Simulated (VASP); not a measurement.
# GdYH4 (P4/mmm) in VASP: single point with PBEsol

Aim: the single point of GdYH4 with PBEsol.

All numbers are computed with VASP 6.6.1; they aren't measurements. Logs are shortened: lines on timing, memory, paths and dates and some standing lists are left out, and cuts for length are marked.

### Step 1. The cell of the first run

Symmetry: P4/mmm, No. 123, tetragonal system. Conventional cell: a = 3.663 Å, b = 3.663 Å, c = 5.221 Å, α = 90.00°, β = 90.00°, γ = 90.00°. Gd (site symmetry 4/mmm) has 8 H at 2.26 Å within 3.0 Å. H (site symmetry 2mm) has 2 Y at 2.24 Å and 2 Gd at 2.26 Å and 6 H at 2.57 to 2.65 Å within 3.0 Å. Y (site symmetry 4/mmm) has 8 H at 2.24 Å within 3.0 Å.

### Step 2. Single point, PBEsol, collinear spin, ferromagnetic start

Input file INCAR:

```
PREC = Accurate ; ENCUT = 520
EDIFF = 1E-7 ; ISMEAR = 0
SIGMA = 0.05 ; LREAL = False
LASPH = True ; NELM = 150
ALGO = Normal ; ISIF = 2
LWAVE = False ; LCHARG = False
ISPIN = 2 ; MAGMOM = 7.47 0 0 0 0 0
LORBIT = 11 ; LMAXMIX = 6
GGA = PS ; NBANDS = 30
```

Input file KPOINTS:

```
Automatic mesh
0
Gamma
  8 8 6
```

Input file POSCAR:

```
GdYH4
1.0
    3.6628457392      0.0000000000      0.0000000000
    0.0000000000      3.6628457392      0.0000000000
    0.0000000000      0.0000000000      5.2205188929
Gd H Y
1 4 1
Direct
    0.0000000000      0.0000000000      0.0000000000
    0.5000000000      0.0000000000      0.7459440579
    0.0000000000      0.5000000000      0.2540559421
    0.5000000000      0.0000000000      0.2540559421
    0.0000000000      0.5000000000      0.7459440579
    0.5000000000      0.5000000000      0.5000000000
```

Potentials or basis: VASP PAW PBE potentials, release 64 (Gd, H, Y_sv).

The run is started by

```sh
$ cat potpaw_PBE.64/Gd/POTCAR potpaw_PBE.64/H/POTCAR potpaw_PBE.64/Y_sv/POTCAR > POTCAR
$ mpirun -np 1 vasp_std > vasp.out
```

OUTCAR:

```text
PREC = Accurate
   ENCUT = 520
   EDIFF = 1E-7
   ISMEAR = 0
   LREAL = False
   LASPH = True
   NELM = 150
   ISIF = 2
   ISPIN = 2
   LORBIT = 11
   GGA = PS

 ion  position               nearest neighbor table
   1  0.000  0.000  0.000-   6 3.68   6 3.68   6 3.68   6 3.68   6 3.68   6 3.68   6 3.68   6 3.68

   2  0.500  0.000  0.746-   6 2.24   6 2.24
   3  0.000  0.500  0.254-   6 2.24   6 2.24
   4  0.500  0.000  0.254-   6 2.24   6 2.24
   5  0.000  0.500  0.746-   6 2.24   6 2.24
   6  0.500  0.500  0.500-   2 2.24   3 2.24   4 2.24   5 2.24   2 2.24   4 2.24   3 2.24   5 2.24
                             1 3.68   1 3.68   1 3.68   1 3.68   1 3.68   1 3.68   1 3.68   1 3.68

  LATTYP: Found a simple tetragonal cell.
 ALAT       =     3.6628457392
 C/A-ratio  =     1.4252631054

  Lattice vectors:

 A1 = (   3.6628457392,   0.0000000000,   0.0000000000)
 A2 = (   0.0000000000,   3.6628457392,   0.0000000000)
 A3 = (   0.0000000000,   0.0000000000,   5.2205188929)

Analysis of symmetry for initial positions (statically):
=====================================================================
 Subroutine PRICEL returns:
 Original cell was already a primitive cell.

 Routine SETGRP: Setting up the symmetry group for a
 simple tetragonal supercell.

 Subroutine GETGRP returns: Found 16 space group operations
 (whereof 16 operations were pure point group operations)
 out of a pool of 16 trial point group operations.

The static configuration has the point symmetry D_4h.

Analysis of symmetry for dynamics (positions and initial velocities):
=====================================================================
 Subroutine PRICEL returns:
 Original cell was already a primitive cell.

 Routine SETGRP: Setting up the symmetry group for a
 simple tetragonal supercell.

 Subroutine GETGRP returns: Found 16 space group operations
 (whereof 16 operations were pure point group operations)
 out of a pool of 16 trial point group operations.

The dynamic configuration has the point symmetry D_4h.

Analysis of structural, dynamic, and magnetic symmetry:
=====================================================================
 Subroutine PRICEL returns:
 Original cell was already a primitive cell.

 Routine SETGRP: Setting up the symmetry group for a
 simple tetragonal supercell.

 Subroutine GETGRP returns: Found 16 space group operations
[... 147 lines left out ...]
 NGX is ok and might be reduce to    28
   NGX = 13   NGY = 13   NGZ = 19

 number of electron      33.0000011 magnetization       7.0567701

 Free energy of the ion-electron system (eV)
  ---------------------------------------------------
  ext. energy  EPLUGINS =         0.00000000
  ---------------------------------------------------
  free energy    TOTEN  =       -36.48101949 eV

  energy without entropy =      -36.47754936  energy(sigma->0) =      -36.47928442

 E-fermi :   3.0754     XC(G=0): -10.3827

 val. band max:        3.0692724012   @ k =   0.3750   0.2500   0.1667
 cond. band min:       3.0935885555   @ k =   0.3750   0.2500   0.1667
 fundamental gap:      0.0243161543
 Fermi energy:         3.0754265972

 spin component 1

 k-point     1 :       0.0000    0.0000    0.0000
  band No.  band energies     occupation
      1     -41.7989      1.00000
      2     -39.2390      1.00000
      3     -19.6201      1.00000
      4     -19.2295      1.00000
      5     -19.2295      1.00000
      6     -19.0052      1.00000
[... 733 lines left out ...]
     27       8.6051      0.00000
     28       9.7213      0.00000

 [... further k-points ...]

 spin component 2

 k-point     1 :       0.0000    0.0000    0.0000
  band No.  band energies     occupation
      1     -39.2472      1.00000
      2     -38.6871      1.00000
      3     -19.4084      1.00000
      4     -19.1799      1.00000
      5     -19.1799      1.00000
      6     -17.0680      1.00000
[... 733 lines left out ...]
     27       9.4519      0.00000
     28      10.2970      0.00000

 [... further k-points ...]

 [bands above 28 left out]

------------------------ aborting loop because EDIFF is reached ----------------------------------------

  FORCE on cell =-STRESS in cart. coord.  units (eV):
  Direction    XX          YY          ZZ          XY          YZ          ZX
  --------------------------------------------------------------------------------------
  -------------------------------------------------------------------------------------
  Total       -0.0802112     -0.0802112     -0.0646962      0.0000000      0.0000000      0.0000000
  in kB       -1.8348245     -1.8348245     -1.4799208      0.0000000      0.0000000      0.0000000
  external PRESSURE =      -1.7165233 kB  Pullay stress =       0.0000000 kB

 VOLUME and BASIS-vectors are now :
 -----------------------------------------------------------------------------
  energy-cutoff  :      520.00
  volume of cell :       70.04
      direct lattice vectors                 reciprocal lattice vectors
     3.662845739  0.000000000  0.000000000     0.273011770  0.000000000  0.000000000
     0.000000000  3.662845739  0.000000000     0.000000000  0.273011770  0.000000000
     0.000000000  0.000000000  5.220518893     0.000000000  0.000000000  0.191551840

 POSITION                                       TOTAL-FORCE (eV/Angst)
 -----------------------------------------------------------------------------------
      0.00000      0.00000      0.00000        -0.000000     -0.000000      0.000000
      1.83142      0.00000      3.89422         0.000000     -0.000000     -0.001839
      0.00000      1.83142      1.32630        -0.000000      0.000000      0.001839
      1.83142      0.00000      1.32630         0.000000      0.000000      0.001839
      0.00000      1.83142      3.89422         0.000000      0.000000     -0.001839
      1.83142      1.83142      2.61026        -0.000000     -0.000000      0.000000
 -----------------------------------------------------------------------------------
    total drift:                                0.000000      0.000000      0.000000

  FREE ENERGIE OF THE ION-ELECTRON SYSTEM (eV)
  ---------------------------------------------------
  free  energy   TOTEN  =       -36.4810194864 eV

  energy  without entropy=      -36.4775493619  energy(sigma->0) =      -36.47928442

 total charge

# of ion       s       p       d       f       tot
--------------------------------------------------
    1        2.027   5.614   0.552   6.997  15.189
    2        0.548   0.007   0.000   0.000   0.555
    3        0.548   0.007   0.000   0.000   0.555
    4        0.548   0.007   0.000   0.000   0.555
    5        0.548   0.007   0.000   0.000   0.555
    6        2.177   6.407   1.020   0.045   9.650
--------------------------------------------------
tot          6.398  12.048   1.572   7.042  27.059

 magnetization (x)

# of ion       s       p       d       f       tot
--------------------------------------------------
    1       -0.004  -0.071   0.083   6.802   6.810
    2       -0.006   0.000   0.000   0.000  -0.005
    3       -0.006   0.000   0.000   0.000  -0.005
    4       -0.006   0.000   0.000   0.000  -0.005
    5       -0.006   0.000   0.000   0.000  -0.005
    6       -0.003   0.000  -0.009   0.000  -0.012
--------------------------------------------------
tot         -0.031  -0.069   0.075   6.802   6.777
```

stdout:

```text
POSCAR found type information on POSCAR GdH Y
 POSCAR found :  3 types and       6 ions
 scaLAPACK will be used
 -----------------------------------------------------------------------------
|                                                                             |
|                                                                             |
|     You enforced a specific xc type in the INCAR file but a different       |
|     I HOPE YOU KNOW WHAT YOU ARE DOING!                                     |
|                                                                             |
 -----------------------------------------------------------------------------

 LDA part: xc-table for (Slater+PW92), standard interpolation
 POSCAR, INCAR and KPOINTS ok, starting setup
 FFT: planning ... GRIDC
 FFT: planning ... GRID_SOFT
 FFT: planning ... GRID
 WAVECAR not read
 entering main loop
```

Wall time 9.8 min (1 thread of AMD EPYC 7R13, shared host); peak memory 0.36 GiB.

What came out:

* Free energy: -36.4810 eV
* Pressure: -0.2 GPa
* Net moment: 7.06 μB per cell
* Site moments: Gd +6.81; H -0.01; Y -0.01 μB
* Valence electrons inside the program's atomic spheres: Gd 15.19; H 0.56; Y 9.65

Caveat: the PAW data sets were made with another functional, which shifts forces and pressure a little; spin-orbit coupling is left out, which moves the levels of the heavy elements; semilocal functionals describe open f shells poorly, which spoils levels, moments and volumes. The state reached can hang on the start; a lower one may exist.
